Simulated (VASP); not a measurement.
# ScPd3 (Pm-3m) in VASP: single point with r2SCAN

Aim: the single point of ScPd3 with r2SCAN.

All numbers are computed with VASP 6.6.1; they aren't measurements. Logs are shortened: lines on timing, memory, paths and dates and some standing lists are left out, and cuts for length are marked.

## Step 1: The cell of the first run

It takes space group Pm-3m (No. 221, cubic). Conventional cell: a = 4.020 Å, b = 4.020 Å, c = 4.020 Å, α = 90.00°, β = 90.00°, γ = 90.00°. Pd (site symmetry 4/mmm) has 8 Pd at 2.84 Å and 4 Sc at 2.84 Å within 3.7 Å. Within 3.7 Å of Sc (site symmetry m-3m) lie 12 Pd at 2.84 Å.

## Step 2: Single point, r2SCAN, collinear spin, zero start

File POSCAR:

```
ScPd3
1.0
    4.0203111000      0.0000000000      0.0000000000
    0.0000000000      4.0203111000      0.0000000000
    0.0000000000      0.0000000000      4.0203111000
Pd Sc
3 1
Direct
    0.0000000000      0.5000000000      0.5000000000
    0.5000000000      0.0000000000      0.5000000000
    0.5000000000      0.5000000000      0.0000000000
    0.0000000000      0.0000000000      0.0000000000
```

File INCAR.step1:

```
SYSTEM = ScPd3
PREC = Accurate
ENCUT = 550
ISMEAR = -5
SIGMA = 0.1
LREAL = .False.
LASPH = .True.
NELM = 200
ISPIN = 2
MAGMOM = 0 0 0 0
LMAXMIX = 4
NBANDS = 32
GGA = PE
ALGO = Normal
EDIFF = 1E-5
LWAVE = .True.
LCHARG = .False.
GGA_COMPAT = .False.
```

File INCAR.step2:

```
SYSTEM = ScPd3
PREC = Accurate
ENCUT = 550
EDIFF = 1E-6
ISMEAR = -5
SIGMA = 0.1
LREAL = .False.
LASPH = .True.
NELM = 200
ALGO = Normal
ISIF = 2
LWAVE = .False.
LCHARG = .True.
ISPIN = 2
MAGMOM = 0 0 0 0
LORBIT = 11
LMAXMIX = 4
METAGGA = R2SCAN
LMIXTAU = .True.
LELF = .True.
LVHAR = .True.
NBANDS = 32
ISTART = 1
GGA_COMPAT = .False.
```

File KPOINTS:

```
regular mesh
0
Gamma
  6 6 6
  0 0 0
```

Potentials or basis: VASP PAW PBE potentials, release 64 (Pd, Sc_sv).

Command:

```
$ cat potpaw_PBE.64/Pd/POTCAR potpaw_PBE.64/Sc_sv/POTCAR > POTCAR
$ cp INCAR.step1 INCAR
$ mpirun -np 1 vasp_std > vasp.out
$ cp INCAR.step2 INCAR
$ mpirun -np 1 vasp_std > vasp.out
```

OUTCAR:

```text
SYSTEM = ScPd3
   PREC = Accurate
   ENCUT = 550
   EDIFF = 1E-6
   ISMEAR = -5
   LREAL = .False.
   LASPH = .True.
   NELM = 200
   ISIF = 2
   ISPIN = 2
   LORBIT = 11
   METAGGA = R2SCAN
   ISTART = 1

 ion  position               nearest neighbor table
   1  0.000  0.500  0.500-   2 2.84   3 2.84   4 2.84   3 2.84   4 2.84   2 2.84   4 2.84   4 2.84
                             2 2.84   3 2.84   3 2.84   2 2.84
   2  0.500  0.000  0.500-   1 2.84   3 2.84   4 2.84   3 2.84   4 2.84   1 2.84   3 2.84   3 2.84
                             1 2.84   4 2.84   4 2.84   1 2.84
   3  0.500  0.500  0.000-   1 2.84   2 2.84   4 2.84   1 2.84   2 2.84   2 2.84   4 2.84   2 2.84
                             1 2.84   4 2.84   1 2.84   4 2.84
   4  0.000  0.000  0.000-   1 2.84   2 2.84   3 2.84   1 2.84   2 2.84   1 2.84   3 2.84   1 2.84
                             2 2.84   3 2.84   2 2.84   3 2.84

  LATTYP: Found a simple cubic cell.
 ALAT       =     4.0203111000

  Lattice vectors:

 A1 = (   4.0203111000,   0.0000000000,   0.0000000000)
 A2 = (   0.0000000000,   4.0203111000,   0.0000000000)
 A3 = (   0.0000000000,   0.0000000000,   4.0203111000)

Analysis of symmetry for initial positions (statically):
=====================================================================
 Subroutine PRICEL returns:
 Original cell was already a primitive cell.

 Routine SETGRP: Setting up the symmetry group for a
 simple cubic supercell.

 Subroutine GETGRP returns: Found 48 space group operations
 (whereof 48 operations were pure point group operations)
 out of a pool of 48 trial point group operations.

The static configuration has the point symmetry O_h .

Analysis of symmetry for dynamics (positions and initial velocities):
=====================================================================
 Subroutine PRICEL returns:
 Original cell was already a primitive cell.

 Routine SETGRP: Setting up the symmetry group for a
 simple cubic supercell.

 Subroutine GETGRP returns: Found 48 space group operations
 (whereof 48 operations were pure point group operations)
 out of a pool of 48 trial point group operations.

The dynamic configuration has the point symmetry O_h .

Analysis of structural, dynamic, and magnetic symmetry:
=====================================================================
 Subroutine PRICEL returns:
 Original cell was already a primitive cell.

 Routine SETGRP: Setting up the symmetry group for a
 simple cubic supercell.

 Subroutine GETGRP returns: Found 48 space group operations
 (whereof 48 operations were pure point group operations)
 out of a pool of 48 trial point group operations.

The overall configuration has the point symmetry O_h .

 Subroutine INISYM returns: Found 48 space group operations
 (whereof 48 operations are pure point group operations),
 and found     1 'primitive' translations

----------------------------------------------------------------------------------------

                                     Primitive cell

  volume of cell :      64.9799

  direct lattice vectors                    reciprocal lattice vectors
     4.020311100  0.000000000  0.000000000     0.248736970  0.000000000  0.000000000
     0.000000000  4.020311100  0.000000000     0.000000000  0.248736970  0.000000000
     0.000000000  0.000000000  4.020311100     0.000000000  0.000000000  0.248736970

  length of vectors
     4.020311100  4.020311100  4.020311100     0.248736970  0.248736970  0.248736970

  position of ions in fractional coordinates (direct lattice)
     0.000000000  0.500000000  0.500000000
     0.500000000  0.000000000  0.500000000
     0.500000000  0.500000000  0.000000000
     0.000000000  0.000000000  0.000000000

  ion indices of the primitive-cell ions
   primitive index   ion index
                 1           1
                 2           2
                 3           3
                 4           4

[... 22 lines left out ...]

 Subroutine IBZKPT returns following result:
 ===========================================

 Found     20 irreducible k-points:

 Following reciprocal coordinates:
            Coordinates               Weight
  0.000000  0.000000  0.000000      1.000000
  0.166667  0.000000  0.000000      6.000000
  0.333333  0.000000  0.000000      6.000000
  0.500000  0.000000  0.000000      3.000000
  0.166667  0.166667  0.000000     12.000000
  0.333333  0.166667  0.000000     24.000000
[... 12 lines left out ...]
  0.500000  0.500000  0.333333      6.000000
  0.500000  0.500000  0.500000      1.000000
   k-points           NKPTS =     20   k-points in BZ     NKDIM =     20   number of bands    NBANDS=     32
   number of dos      NEDOS =    301   number of ions     NIONS =      4
   total plane-waves  NPLWV =  32768
   dimension x,y,z NGX =    32 NGY =   32 NGZ =   32
   dimension x,y,z NGXF=    64 NGYF=   64 NGZF=   64
   ions per type =               3   1
   NGX,Y,Z   is equivalent  to a cutoff of  13.23, 13.23, 13.23 a.u.
   NGXF,Y,Z  is equivalent  to a cutoff of  26.46, 26.46, 26.46 a.u.
 SYSTEM =  ScPd3
   PREC   = accura    normal or accurate (medium, high low for compatibility)
   ISTART =      1    job   : 0-new  1-cont  2-samecut
   ICHARG =      0    charge: 1-file 2-atom 10-const
   ISPIN  =      2    spin polarized calculation?
   LNONCOLLINEAR =      F non collinear calculations
   LSORBIT =      F    spin-orbit coupling
   LASPH  =      T    aspherical Exc in radial PAW
   ENCUT  =  550.0 eV  40.42 Ry    6.36 a.u.   7.69  7.69  7.69*2*pi/ulx,y,z
   NELM   =    200;   NELMIN=  2; NELMDL=  0     # of ELM steps
   EDIFF  = 0.1E-05   stopping-criterion for ELM
   LREAL  =      F    real-space projection
   EDIFFG = 0.1E-04   stopping-criterion for IOM
   NSW    =      0    number of steps for IOM
   IBRION =     -1    ionic relax: 0-MD 1-quasi-New 2-CG
   NFREE  =      0    steps in history (QN), initial steepest desc. (CG)
   ISIF   =      2    stress and relaxation
   ISYM   =      2    0-nonsym 1-usesym 2-fastsym
   POTIM  = 0.5000    time-step for ionic-motion
   TEBEG  =    0.0;   TEEND  =   0.0 temperature during run
   PSTRESS=    0.0 pullay stress
   NELECT =      41.0000    total number of electrons
   NUPDOWN=      -1.0000    fix difference up-down
   EMIN   =  10.00;   EMAX   =-10.00  energy-range for DOS
   EFERMI =   0.00;   METHOD = LEGACY
   ISMEAR =    -5;   SIGMA  =   0.10  broadening in eV -4-tet -1-fermi 0-gaus
   EFERMI_NEDOS =   21; number of points for ismear=-14 and -15
   IALGO  =     38    algorithm
   IMIX   =      4    mixing-type and parameters
     AMIX     =   0.40;   BMIX     =  1.00
     AMIX_MAG =   1.60;   BMIX_MAG =  1.00
  volume/ion in A,a.u.               =      16.24       109.63
  Fermi-wavevector in a.u.,A,eV,Ry     =   1.404138  2.653436 26.825294  1.971603
  Thomas-Fermi vector in A             =   2.526730
   LORBIT       =     11    0 simple, 1 ext, 2 COOP (PROOUT), +10 PAW based schemes
   METAGGA = R2SCAN    functional components
   LHFCALC =     F    Hartree Fock is set to
   AEXX    =    0.0000 exact exchange contribution
   IVDW    =     0    specifies the selected vdW correction
   LEPSILON=     F    determine dielectric tensor
   LRPA    =     F    only Hartree local field effects (RPA)
 spin polarized calculation
 Fermi weights with tetrahedron method with Bloechl corrections
  energy-cutoff  :      550.00
  volume of cell :       64.98
 maximum number of plane-waves:      1935
 NGX is ok and might be reduce to    32
   NGX = 15   NGY = 15   NGZ = 15

 number of electron      40.9999993 magnetization       0.0000002

 number of electron      40.9999993 magnetization      -0.0000001

 Free energy of the ion-electron system (eV)
  ---------------------------------------------------
  ext. energy  EPLUGINS =         0.00000000
  ---------------------------------------------------
  free energy    TOTEN  =       -83.67137613 eV

  energy without entropy =      -83.67137613  energy(sigma->0) =      -83.67137613

 E-fermi :   7.9826     XC(G=0): -13.2861

 val. band max:        8.0697906422   @ k =   0.1667   0.0000   0.0000
 cond. band min:       7.9458040019   @ k =   0.3333   0.1667   0.0000
 fundamental gap:     -0.1239866402
 Fermi energy:         7.9825740884

 spin component 1

 k-point     1 :       0.0000    0.0000    0.0000
  band No.  band energies     occupation
      1     -43.5885      1.00000
      2     -21.2355      1.00000
      3     -21.2355      1.00000
      4     -21.2355      1.00000
      5       1.2610      1.00000
      6       3.1336      1.00000
[... 689 lines left out ...]
     31      15.8439      0.00000
     32      17.3280      0.00000
 Fermi energy:         7.9825740884

 spin component 2

 k-point     1 :       0.0000    0.0000    0.0000
  band No.  band energies     occupation
      1     -43.5885      1.00000
      2     -21.2355      1.00000
      3     -21.2355      1.00000
      4     -21.2355      1.00000
      5       1.2610      1.00000
      6       3.1336      1.00000
[... 689 lines left out ...]
     31      15.8439      0.00000
     32      17.3280      0.00000

------------------------ aborting loop because EDIFF is reached ----------------------------------------

  FORCE on cell =-STRESS in cart. coord.  units (eV):
  Direction    XX          YY          ZZ          XY          YZ          ZX
  --------------------------------------------------------------------------------------
  -------------------------------------------------------------------------------------
  Total       -1.8010749     -1.8010749     -1.8010749      0.0000000      0.0000000      0.0000000
  in kB      -44.4082199    -44.4082199    -44.4082199      0.0000000      0.0000000      0.0000000
  external PRESSURE =     -44.4082199 kB  Pullay stress =       0.0000000 kB

 VOLUME and BASIS-vectors are now :
 -----------------------------------------------------------------------------
  energy-cutoff  :      550.00
  volume of cell :       64.98
      direct lattice vectors                 reciprocal lattice vectors
     4.020311100  0.000000000  0.000000000     0.248736970  0.000000000  0.000000000
     0.000000000  4.020311100  0.000000000     0.000000000  0.248736970  0.000000000
     0.000000000  0.000000000  4.020311100     0.000000000  0.000000000  0.248736970

 POSITION                                       TOTAL-FORCE (eV/Angst)
 -----------------------------------------------------------------------------------
      0.00000      2.01016      2.01016         0.000000      0.000000      0.000000
      2.01016      0.00000      2.01016         0.000000      0.000000      0.000000
      2.01016      2.01016      0.00000         0.000000      0.000000      0.000000
      0.00000      0.00000      0.00000         0.000000      0.000000      0.000000
 -----------------------------------------------------------------------------------
    total drift:                                0.000000     -0.000000     -0.000000

  FREE ENERGIE OF THE ION-ELECTRON SYSTEM (eV)
  ---------------------------------------------------
  free  energy   TOTEN  =       -83.6713761285 eV

  energy  without entropy=      -83.6713761285  energy(sigma->0) =      -83.67137613

 total charge

# of ion       s       p       d       tot
------------------------------------------
    1        0.540   0.416   8.555   9.511
    2        0.540   0.416   8.555   9.511
    3        0.540   0.416   8.555   9.511
    4        2.242   6.148   0.964   9.353
--------------------------------------------------
tot          3.862   7.396  26.628  37.886

 magnetization (x)

# of ion       s       p       d       tot
------------------------------------------
    1       -0.000  -0.000   0.000  -0.000
    2       -0.000  -0.000   0.000  -0.000
    3       -0.000  -0.000   0.000  -0.000
    4        0.000   0.000  -0.000  -0.000
--------------------------------------------------
tot         -0.000  -0.000  -0.000  -0.000
```

Run time: 5.3 min. Hardware: 1 thread of Intel Xeon Platinum 8259CL at 2.50GHz (Skylake/Cascade Lake), shared host; peak memory 0.26 GiB.

Results:

```yaml
Free_energy: -83.6714 eV
Pressure: -4.4 GPa
Net_moment: 0.00 μB per cell
Valence_electrons_inside_the_program's_atomic_spheres: Pd 9.51; Sc 9.35
```

Caveat: the cell stands under tension; no moment was typed at the start, so none could form; the PAW data sets were made with another functional, which shifts forces and pressure a little; tetrahedron occupations give inexact forces and stress in metals.
